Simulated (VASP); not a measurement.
# YIn (P4/mmm) in VASP: a series of runs

The runs below take YIn through single point, with PBEsol.

Program: VASP 6.6.1. These are calculated values, not measurements. Logs are shortened: lines on timing, memory, paths and dates and some standing lists are left out, and cuts for length are marked.

### 1 The cell of the first run

The structure is tetragonal, space group P4/mmm (No. 123). The conventional cell has a = 3.378 Å, b = 3.378 Å, c = 4.461 Å, α = 90.00°, β = 90.00°, γ = 90.00°. Within 4.5 Å of Y (site symmetry 4/mmm) lie 8 In at 3.27 Å and 6 Y at 3.38 to 4.46 Å. In (site symmetry 4/mmm) has 8 Y at 3.27 Å and 6 In at 3.38 to 4.46 Å within 4.5 Å.

### 2 Single point, PBEsol (25.45 Å³/atom)

The input, INCAR:

```
  PREC = Accurate
  ENCUT = 520
  EDIFF = 1E-7
  ISMEAR = 0
  SIGMA = 0.15
  LREAL = F
  LASPH = T
  NELM = 60
  ALGO = Fast
  ISIF = 2
  LWAVE = F
  LCHARG = F
  GGA = PS
  NBANDS = 19
```

The input, KPOINTS:

```
regular mesh
0
Gamma
  14 14 14
```

The input, POSCAR:

```
YIn
1.0
    3.3780454094      0.0000000000      0.0000000000
    0.0000000000      3.3780454094      0.0000000000
    0.0000000000      0.0000000000      4.4613845722
Y In
1 1
Direct
    0.5000000000      0.5000000000      0.5000000000
    0.0000000000      0.0000000000      0.0000000000
```

Potentials or basis: VASP PAW PBE potentials, release 64 (Y_sv, In_d).

Command:

```bash
> cat potpaw_PBE.64/Y_sv/POTCAR potpaw_PBE.64/In_d/POTCAR > POTCAR
> mpirun -np 1 vasp_std > vasp.out
```

OUTCAR:

```text
PREC = Accurate
   ENCUT = 520
   EDIFF = 1E-7
   ISMEAR = 0
   LREAL = F
   LASPH = T
   NELM = 60
   ISIF = 2
   GGA = PS

 ion  position               nearest neighbor table
   1  0.500  0.500  0.500-   2 3.27   2 3.27   2 3.27   2 3.27   2 3.27   2 3.27   2 3.27   2 3.27

   2  0.000  0.000  0.000-   1 3.27   1 3.27   1 3.27   1 3.27   1 3.27   1 3.27   1 3.27   1 3.27

  LATTYP: Found a simple tetragonal cell.
 ALAT       =     3.3780454094
 C/A-ratio  =     1.3207000000

  Lattice vectors:

 A1 = (   3.3780454094,   0.0000000000,   0.0000000000)
 A2 = (   0.0000000000,   3.3780454094,   0.0000000000)
 A3 = (   0.0000000000,   0.0000000000,   4.4613845722)

Analysis of symmetry for initial positions (statically):
=====================================================================
 Subroutine PRICEL returns:
 Original cell was already a primitive cell.

 Routine SETGRP: Setting up the symmetry group for a
 simple tetragonal supercell.

 Subroutine GETGRP returns: Found 16 space group operations
 (whereof 16 operations were pure point group operations)
 out of a pool of 16 trial point group operations.

The static configuration has the point symmetry D_4h.

Analysis of symmetry for dynamics (positions and initial velocities):
=====================================================================
 Subroutine PRICEL returns:
 Original cell was already a primitive cell.

 Routine SETGRP: Setting up the symmetry group for a
 simple tetragonal supercell.

 Subroutine GETGRP returns: Found 16 space group operations
 (whereof 16 operations were pure point group operations)
 out of a pool of 16 trial point group operations.

The dynamic configuration has the point symmetry D_4h.

 Subroutine INISYM returns: Found 16 space group operations
 (whereof 16 operations are pure point group operations),
 and found     1 'primitive' translations

----------------------------------------------------------------------------------------

                                     Primitive cell

  volume of cell :      50.9097

  direct lattice vectors                    reciprocal lattice vectors
     3.378045409  0.000000000  0.000000000     0.296029176  0.000000000  0.000000000
     0.000000000  3.378045409  0.000000000     0.000000000  0.296029176  0.000000000
     0.000000000  0.000000000  4.461384572     0.000000000  0.000000000  0.224145662

  length of vectors
     3.378045409  3.378045409  4.461384572     0.296029176  0.296029176  0.224145662

  position of ions in fractional coordinates (direct lattice)
     0.500000000  0.500000000  0.500000000
     0.000000000  0.000000000  0.000000000

  ion indices of the primitive-cell ions
   primitive index   ion index
                 1           1
                 2           2

----------------------------------------------------------------------------------------

 KPOINTS: regular mesh

Automatic generation of k-mesh.
 Grid dimensions read from file:
 generate k-points for:   14   14   14

 Generating k-lattice:

  Cartesian coordinates                     Fractional coordinates (reciprocal lattice)
     0.021144941  0.000000000  0.000000000     0.071428571  0.000000000  0.000000000
     0.000000000  0.021144941  0.000000000     0.000000000  0.071428571  0.000000000
     0.000000000  0.000000000  0.016010404     0.000000000  0.000000000  0.071428571

  Length of vectors
     0.021144941  0.021144941  0.016010404

  Shift w.r.t. Gamma in fractional coordinates (k-lattice)
     0.000000000  0.000000000  0.000000000

 Subroutine IBZKPT returns following result:
 ===========================================

 Found    288 irreducible k-points:

 Following reciprocal coordinates:
            Coordinates               Weight
  0.000000  0.000000  0.000000      1.000000
  0.071429  0.000000  0.000000      4.000000
  0.142857  0.000000  0.000000      4.000000
  0.214286  0.000000  0.000000      4.000000
  0.285714  0.000000  0.000000      4.000000
  0.357143  0.000000  0.000000      4.000000
[... 16 lines left out ...]
  0.285714  0.214286  0.000000      8.000000
  0.357143  0.214286  0.000000      8.000000
 [... further k-points ...]
   k-points           NKPTS =    288   k-points in BZ     NKDIM =    288   number of bands    NBANDS=     19
   number of dos      NEDOS =    301   number of ions     NIONS =      2
   total plane-waves  NPLWV =  28224
   dimension x,y,z NGX =    28 NGY =   28 NGZ =   36
   dimension x,y,z NGXF=    56 NGYF=   56 NGZF=   72
   ions per type =               1   1
   NGX,Y,Z   is equivalent  to a cutoff of  13.78, 13.78, 13.41 a.u.
   NGXF,Y,Z  is equivalent  to a cutoff of  27.56, 27.56, 26.83 a.u.
 SYSTEM =  unknown system
   PREC   = accura    normal or accurate (medium, high low for compatibility)
   ISTART =      0    job   : 0-new  1-cont  2-samecut
   ICHARG =      2    charge: 1-file 2-atom 10-const
   ISPIN  =      1    spin polarized calculation?
   LNONCOLLINEAR =      F non collinear calculations
   LSORBIT =      F    spin-orbit coupling
   LASPH  =      T    aspherical Exc in radial PAW
   ENCUT  =  520.0 eV  38.22 Ry    6.18 a.u.   6.28  6.28  8.30*2*pi/ulx,y,z
   NELM   =     60;   NELMIN=  2; NELMDL= -5     # of ELM steps
   EDIFF  = 0.1E-06   stopping-criterion for ELM
   LREAL  =      F    real-space projection
   EDIFFG = 0.1E-05   stopping-criterion for IOM
   NSW    =      0    number of steps for IOM
   IBRION =     -1    ionic relax: 0-MD 1-quasi-New 2-CG
   NFREE  =      0    steps in history (QN), initial steepest desc. (CG)
   ISIF   =      2    stress and relaxation
   ISYM   =      2    0-nonsym 1-usesym 2-fastsym
   POTIM  = 0.5000    time-step for ionic-motion
   TEBEG  =    0.0;   TEEND  =   0.0 temperature during run
   PSTRESS=    0.0 pullay stress
   NELECT =      24.0000    total number of electrons
   NUPDOWN=      -1.0000    fix difference up-down
   EMIN   =  10.00;   EMAX   =-10.00  energy-range for DOS
   EFERMI =   0.00;   METHOD = LEGACY
   ISMEAR =     0;   SIGMA  =   0.15  broadening in eV -4-tet -1-fermi 0-gaus
   EFERMI_NEDOS =   21; number of points for ismear=-14 and -15
   IALGO  =     68    algorithm
   IMIX   =      4    mixing-type and parameters
     AMIX     =   0.40;   BMIX     =  1.00
     AMIX_MAG =   1.60;   BMIX_MAG =  1.00
  volume/ion in A,a.u.               =      25.45       171.78
  Fermi-wavevector in a.u.,A,eV,Ry     =   1.274124  2.407745 22.087589  1.623392
  Thomas-Fermi vector in A             =   2.406909
   LORBIT       =      0    0 simple, 1 ext, 2 COOP (PROOUT), +10 PAW based schemes
   GGA     = PS    functional components
   LHFCALC =     F    Hartree Fock is set to
   AEXX    =    0.0000 exact exchange contribution
   IVDW    =     0    specifies the selected vdW correction
   LEPSILON=     F    determine dielectric tensor
   LRPA    =     F    only Hartree local field effects (RPA)
 non-spin polarized calculation
 RMM-DIIS sequential band-by-band and
 Gauss-broadening in eV      SIGMA  =   0.15
  energy-cutoff  :      520.00
  volume of cell :       50.91
 maximum number of plane-waves:      1393
 NGX is ok and might be reduce to    28
   NGX = 13   NGY = 13   NGZ = 17

 number of electron      23.9999997 magnetization

 Free energy of the ion-electron system (eV)
  ---------------------------------------------------
  ext. energy  EPLUGINS =         0.00000000
  ---------------------------------------------------
  free energy    TOTEN  =       -10.91497857 eV

  energy without entropy =      -10.89601606  energy(sigma->0) =      -10.90549732

 E-fermi :   6.0576     XC(G=0): -10.5723

 val. band max:        6.0552090347   @ k =   0.3571   0.0000   0.0000
 cond. band min:       6.0577523720   @ k =   0.1429   0.0000   0.0000
 fundamental gap:      0.0025433373
 Fermi energy:         6.0575598122

 k-point     1 :       0.0000    0.0000    0.0000
  band No.  band energies     occupation
      1     -36.5962      2.00000
      2     -16.6734      2.00000
      3     -16.3680      2.00000
      4     -16.3680      2.00000
      5      -8.2959      2.00000
      6      -8.1414      2.00000
[... 11 lines left out ...]
     18      11.2307      0.00000
     19      12.7426      0.00000

 k-point     2 :       0.0714    0.0000    0.0000
  band No.  band energies     occupation
      1     -36.5939      2.00000
      2     -16.6705      2.00000
      3     -16.3967      2.00000
      4     -16.3656      2.00000
      5      -8.2858      2.00000
      6      -8.1356      2.00000
[... 11 lines left out ...]
     18      11.7200      0.00000
     19      13.1014      0.00000

 k-point     3 :       0.1429    0.0000    0.0000
  band No.  band energies     occupation
      1     -36.5874      2.00000
      2     -16.6623      2.00000
      3     -16.4764      2.00000
      4     -16.3590      2.00000
      5      -8.2604      2.00000
      6      -8.1165      2.00000
[... 11 lines left out ...]
     18      12.3308      0.00000
     19      13.4367      0.00000

 k-point     4 :       0.2143    0.0000    0.0000
  band No.  band energies     occupation
      1     -36.5781      2.00000
      2     -16.6505      2.00000
      3     -16.5892      2.00000
      4     -16.3495      2.00000
      5      -8.2317      2.00000
      6      -8.0810      2.00000
[... 11 lines left out ...]
     18      12.9895      0.00000
     19      13.5138      0.00000

 k-point     5 :       0.2857    0.0000    0.0000
  band No.  band energies     occupation
      1     -36.5677      2.00000
      2     -16.7116      2.00000
      3     -16.6373      2.00000
      4     -16.3388      2.00000
      5      -8.2093      2.00000
      6      -8.0845      2.00000
[... 11 lines left out ...]
     18      13.3558      0.00000
     19      13.7202      0.00000
[... 334 lines left out ...]
      2     -16.9025      2.00000
      3     -16.6012      2.00000
      4     -16.4205      2.00000
      5      -8.1303      2.00000
      6      -8.1241      2.00000
[... 11 lines left out ...]
     18      13.6969      0.00000
     19      13.7215      0.00000

 k-point    22 :       0.2143    0.2143    0.0000
  band No.  band energies     occupation
      1     -36.5603      2.00000
      2     -16.6261      2.00000
      3     -16.5751      2.00000
      4     -16.5538      2.00000
      5      -8.1288      2.00000
      6      -8.0780      2.00000
[... 11 lines left out ...]
     18      12.0658      0.00000
     19      14.5209      0.00000

 k-point    23 :       0.2857    0.2143    0.0000
  band No.  band energies     occupation
      1     -36.5501      2.00000
      2     -16.6844      2.00000
      3     -16.6120      2.00000
      4     -16.5494      2.00000
      5      -8.1020      2.00000
      6      -8.0949      2.00000
[... 11 lines left out ...]
     18      12.4973      0.00000
     19      14.3208      0.00000

 k-point    24 :       0.3571    0.2143    0.0000
  band No.  band energies     occupation
      1     -36.5408      2.00000
      2     -16.7889      2.00000
      3     -16.5993      2.00000
      4     -16.5371      2.00000
      5      -8.1248      2.00000
      6      -8.1132      2.00000
[... 11 lines left out ...]
     18      12.7879      0.00000
     19      13.8744      0.00000

 [... further k-points ...]

------------------------ aborting loop because EDIFF is reached ----------------------------------------

  FORCE on cell =-STRESS in cart. coord.  units (eV):
  Direction    XX          YY          ZZ          XY          YZ          ZX
  --------------------------------------------------------------------------------------
  -------------------------------------------------------------------------------------
  Total        0.0359136      0.0359136     -0.5649786      0.0000000      0.0000000      0.0000000
  in kB        1.1302355      1.1302355    -17.7804176      0.0000000      0.0000000      0.0000000
  external PRESSURE =      -5.1733156 kB  Pullay stress =       0.0000000 kB

 VOLUME and BASIS-vectors are now :
 -----------------------------------------------------------------------------
  energy-cutoff  :      520.00
  volume of cell :       50.91
      direct lattice vectors                 reciprocal lattice vectors
     3.378045409  0.000000000  0.000000000     0.296029176  0.000000000  0.000000000
     0.000000000  3.378045409  0.000000000     0.000000000  0.296029176  0.000000000
     0.000000000  0.000000000  4.461384572     0.000000000  0.000000000  0.224145662

 POSITION                                       TOTAL-FORCE (eV/Angst)
 -----------------------------------------------------------------------------------
      1.68902      1.68902      2.23069         0.000000      0.000000      0.000000
      0.00000      0.00000      0.00000         0.000000      0.000000      0.000000
 -----------------------------------------------------------------------------------
    total drift:                               -0.000000      0.000000      0.000000

  FREE ENERGIE OF THE ION-ELECTRON SYSTEM (eV)
  ---------------------------------------------------
  free  energy   TOTEN  =       -10.9149785748 eV

  energy  without entropy=      -10.8960160571  energy(sigma->0) =      -10.90549732
```

Run time: 18 min. Hardware: 1 thread of Intel Xeon 8259CL, shared host; peak memory 0.44 GiB.

What came out:

- Free energy: -10.9150 eV
- Pressure: -0.5 GPa
- Band gap on the k mesh: zero (bands 12 and 13 overlap by 2.14 eV)

Levels at points of the mesh, in eV from the Fermi level:
```
           k point  band 9  band 10  band 11  band 12  band 13  band 14  band 15  band 16
(0.00, 0.00, 0.00)  -14.05    -8.17    -0.91    -0.28     0.35     3.65     3.65     4.91
(0.50, 0.00, 0.00)  -13.99    -5.00    -3.88    -1.18     0.20     2.14     3.89     5.00
(0.50, 0.50, 0.00)  -13.90    -3.95    -0.76    -0.76     0.65     1.16     1.16     3.25
(0.00, 0.00, 0.50)  -14.05    -6.76    -4.38    -0.23     2.01     2.08     2.08     4.89
(0.50, 0.00, 0.50)  -13.98    -5.39    -2.13    -0.89    -0.58     2.74     3.12     3.60
(0.50, 0.50, 0.50)  -13.90    -2.40    -2.25    -2.25    -1.81     3.55     3.90     4.57
```

Caveat: the PAW data sets were made with another functional, which shifts forces and pressure a little; spin-orbit coupling is left out, which moves the levels of the heavy elements.

(Continued in part 2 of 2.)

The gap in the log of VASP goes by the Fermi energy; the results here count the filled bands.